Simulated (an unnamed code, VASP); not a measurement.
# Cross-check of BeS between VASP and the unnamed code, part 2 of 2

Aim: how closely do two programs agree when they are given the same cell, functional and k mesh? The structure shown is the end of the unnamed-code relaxation below.

VASP 6.6.1 and the unnamed code.

So far: Starting point; the unnamed code: relaxation, HSE06.

### 3. VASP: single point, HSE06

Level of this step: HSE06; plane waves and PAW (Be, S) (VASP).

The same cell, functional, mesh and smearing now go to VASP, with its own data sets.

Lines of VASP's logs that name or quote its potential files are left out.

The run reads the wave functions of an earlier VASP run, which isn't shown here.

The input, INCAR:

```
SYSTEM = BeS
PREC = Accurate
ENCUT = 400
EDIFF = 1E-06
NELM = 100
ISMEAR = 0
SIGMA = 0.02
LREAL = .FALSE.
ALGO = Normal
LHFCALC = .TRUE.
AEXX = 0.25
GGA = PE
HFSCREEN = 0.208
LASPH = .TRUE.
NBANDS = 10
PRECFOCK = Fast
LORBIT = 11
LWAVE = .FALSE.
LCHARG = .FALSE.
KPAR = 8
ISIF = 2
```

The input, POSCAR:

```
BeS
1.0
    0.0000000000      2.4266329113      2.4266329113
    2.4266329113      0.0000000000      2.4266329113
    2.4266329113      2.4266329113      0.0000000000
Be S
1 1
Direct
    0.0000000000      0.0000000000      0.0000000000
    0.7500000000      0.7500000000      0.7500000000
```

The input, KPOINTS:

```
Automatic mesh
0
Gamma
6 6 6
0 0 0
```

Potentials, in the order of the species: Be and S (PBE family, release 64).

On the command line:

```console
$ mpirun -np 8 vasp_std
```

Numbers of over 12 decimals in the logs are rounded to 6 here.

Log:

```text
[banner, memory and clock lines left out]
running    8 mpi-ranks, on    1 nodes
 distrk:  each k-point on    1 cores,    8 groups
 distr:  one band on    1 cores,    1 groups

 POSCAR found type information on POSCAR BeS
 POSCAR found :  2 types and       2 ions
|                                                                             |
|           W    W    AA    RRRRR   N    N  II  N    N   GGGG   !!!           |
|           W    W   A  A   R    R  NN   N  II  NN   N  G    G  !!!           |
|           W    W  A    A  R    R  N N  N  II  N N  N  G       !!!           |
|           W WW W  AAAAAA  RRRRR   N  N N  II  N  N N  G  GGG   !            |
|           WW  WW  A    A  R   R   N   NN  II  N   NN  G    G                |
|           W    W  A    A  R    R  N    N  II  N    N   GGGG   !!!           |
|                                                                             |
|     For optimal performance we recommend to set                             |
|       NCORE = 2 up to number-of-cores-per-socket                            |
|     NCORE specifies how many cores store one orbital (NPAR=cpu/NCORE).      |
|     This setting can greatly improve the performance of VASP for DFT.       |
|     The default, NCORE=1 might be grossly inefficient on modern             |
|     multi-core architectures or massively parallel machines. Do your        |
|     Unfortunately you need to use the default for GW and RPA                |
|     calculations (for HF NCORE is supported but not extensively tested      |
|     yet).                                                                   |
|                                                                             |

 LDA part: xc-table for (Slater+PW92), standard interpolation
 found WAVECAR, reading the header
 POSCAR, INCAR and KPOINTS ok, starting setup
 FFT: planning ... GRIDC
 FFT: planning ... GRID_SOFT
 FFT: planning ... GRID
 reading WAVECAR
 the WAVECAR file was read successfully
 initial charge from wavefunction
 entering main loop
       N       E                     dE             d eps       ncg     rms          rms(c)
DAV:   1    -0.113857772072E+02   -0.11386E+02   -0.17748E-01   346   0.315E+00    0.970E-01
DAV:   2    -0.113867369524E+02   -0.95975E-03   -0.26396E-03   378   0.364E-01    0.719E-01
DAV:   3    -0.113864945058E+02    0.24245E-03   -0.17832E-04   392   0.876E-02    0.412E-01
DAV:   4    -0.113864158895E+02    0.78616E-04   -0.52582E-05   370   0.463E-02    0.229E-01
DAV:   5    -0.113863903662E+02    0.25523E-04   -0.12867E-05   406   0.246E-02    0.123E-01
DAV:   6    -0.113863816685E+02    0.86976E-05   -0.34707E-06   392   0.142E-02    0.640E-02
DAV:   7    -0.113863786564E+02    0.30121E-05   -0.11500E-06   326   0.843E-03    0.324E-02
DAV:   8    -0.113863776793E+02    0.97717E-06   -0.36415E-07   182   0.491E-03
   1 F= -.11386378E+02 E0= -.11386378E+02  d E =-.351620E-41
```

OUTCAR, selected parts (step 3):

```text
ion  position               nearest neighbor table
   1  0.000  0.000  0.000-   2 2.10   2 2.10   2 2.10   2 2.10
   2  0.750  0.750  0.750-   1 2.10   1 2.10   1 2.10   1 2.10

  LATTYP: Found a face centered cubic cell.
 ALAT       =     4.8532658226

 Subroutine GETGRP returns: Found 24 space group operations
 (whereof 24 operations were pure point group operations)

The static configuration has the point symmetry T_d .

 Found     16 irreducible k-points:

   k-points           NKPTS =     16   k-points in BZ     NKDIM =    216   number of bands    NBANDS=     10

   dimension x,y,z NGX =    24 NGY =   24 NGZ =   24
   dimension x,y,z NGXF=    48 NGYF=   48 NGZF=   48

   ENCUT  =  400.0 eV  29.40 Ry    5.42 a.u.   5.60  5.60  5.60*2*pi/ulx,y,z

   NELECT =       8.0000    total number of electrons

 k-points in reciprocal lattice and weights: Automatic mesh
   0.00000000  0.00000000  0.00000000       0.005
   0.16666667  0.00000000  0.00000000       0.037
   0.33333333  0.00000000  0.00000000       0.037
   0.50000000  0.00000000  0.00000000       0.019
   0.16666667  0.16666667  0.00000000       0.028
   0.33333333  0.16666667  0.00000000       0.111
   0.50000000  0.16666667  0.00000000       0.111
  -0.33333333  0.16666667  0.00000000       0.111
  -0.16666667  0.16666667  0.00000000       0.056
[...]
-0.33333333  0.33333333  0.16666667       0.111
  -0.33333333  0.50000000  0.16666667       0.056

  exchange ACFDT corr.  =         0.00000000  see jH, gK, PRB 81, 115126

 average (electrostatic) potential at core
       1 -32.5819       2 -82.6361

 E-fermi :   3.6869

 k-point     1 :       0.0000    0.0000    0.0000
  band No.  band energies     occupation
      1     -11.5715      2.00000
      2       3.5007      2.00000
      3       3.5007      2.00000
      4       3.5007      2.00000
      5      10.3657      0.00000
      6      10.3657      0.00000
      7      10.3657      0.00000
      8      10.5463      0.00000
      9      17.7670      0.00000
    ...

 k-point     2 :       0.1667    0.0000    0.0000
  band No.  band energies     occupation
      1     -11.2298      2.00000
      2       1.4704      2.00000
      3       3.1542      2.00000
      4       3.1542      2.00000
      5      10.2431      0.00000
      6      10.9670      0.00000
      7      10.9670      0.00000
      8      12.6563      0.00000
      9      16.7678      0.00000
    ...

 k-point     3 :       0.3333    0.0000    0.0000
  band No.  band energies     occupation
      1     -10.3762      2.00000
      2      -1.4790      2.00000
      3       2.6064      2.00000
      4       2.6064      2.00000
      5      10.1494      0.00000
      6      11.3951      0.00000
      7      11.3951      0.00000
      8      15.2918      0.00000
      9      17.5800      0.00000
    ...

  Total       -0.0244069     -0.0244069     -0.0244069     -0.0000000      0.0000000     -0.0000000
  in kB       -1.3683001     -1.3683001     -1.3683001     -0.0000000      0.0000000     -0.0000000
  external PRESSURE =      -1.3683001 kB  Pullay stress =       0.0000000 kB

  energy-cutoff  :      400.00
  volume of cell :       28.58
      direct lattice vectors                 reciprocal lattice vectors
     0.000000000  2.426632911  2.426632911    -0.206046822  0.206046822  0.206046822
     2.426632911  0.000000000  2.426632911     0.206046822 -0.206046822  0.206046822
     2.426632911  2.426632911  0.000000000     0.206046822  0.206046822 -0.206046822

 POSITION                                       TOTAL-FORCE (eV/Angst)
 -----------------------------------------------------------------------------------
      0.00000      0.00000      0.00000        -0.000000     -0.000000     -0.000000
      3.63995      3.63995      3.63995         0.000000      0.000000      0.000000
 -----------------------------------------------------------------------------------
    total drift:                               -0.000001      0.000000     -0.000000

  FREE ENERGIE OF THE ION-ELECTRON SYSTEM (eV)
  ---------------------------------------------------
  free  energy   TOTEN  =       -11.3863776793 eV

  energy  without entropy=      -11.3863776793  energy(sigma->0) =      -11.38637768

 total charge
# of ion       s       p       d       tot
------------------------------------------
    1        0.385   0.652   0.000   1.036
    2        1.300   2.548   0.000   3.849
--------------------------------------------------
tot          1.685   3.200   0.000   4.885

[... 3 further parts left out ...]
```

The run ends at a pressure of -0.14 GPa.

### 4. Differences

Known differences besides the potentials themselves: exact exchange at q = 0 is treated differently, which shows on coarse meshes; VASP keeps PBE cores, the unnamed code makes them for the functional; the cutoff is 420 eV in the unnamed code and 400 eV in VASP; the unnamed code's pressure holds a Pulay correction, VASP's none; VASP takes a coarser grid for exact exchange (PRECFOCK = Fast). Total energies have different zeros and are not compared.

Both answers:

```tsv
quantity	unnamed code	VASP	difference
pressure (GPa)	0.01	-0.14	+0.14
gap on the k mesh (eV)	4.064	4.054	+0.010
```

A gap on the mesh is an upper bound, since the band edges may lie between its points.

### 5. What came out

| Property | Result |
| --- | --- |
| difference in gap on the k mesh (single point, HSE06) | 0.0099 eV |

What this shows: The difference in gap on the k mesh is 0.0099 eV (single point, HSE06), within the 0.08 eV picked in this series as the mark of a large difference. 1 further pair of this series is not shown here. Such differences can come from data sets, numerical settings and the points named under the comparisons, not from the functional's error against experiment.

[Lines on the potential files, build, host, timing and source positions are cut from VASP's logs without a mark.]

[Logs are printed without paths, hosts, clocks, repeated set-up lines and the standing remarks that a program may print on its own settings, such as how far it seeks lower states.]

[Hosts, paths, dates, database ids (printed as entryN), source tags and the programs' standing remarks are cut or masked in the printed files.]

[VASP runs that did not converge can be left out without a line of their own.]
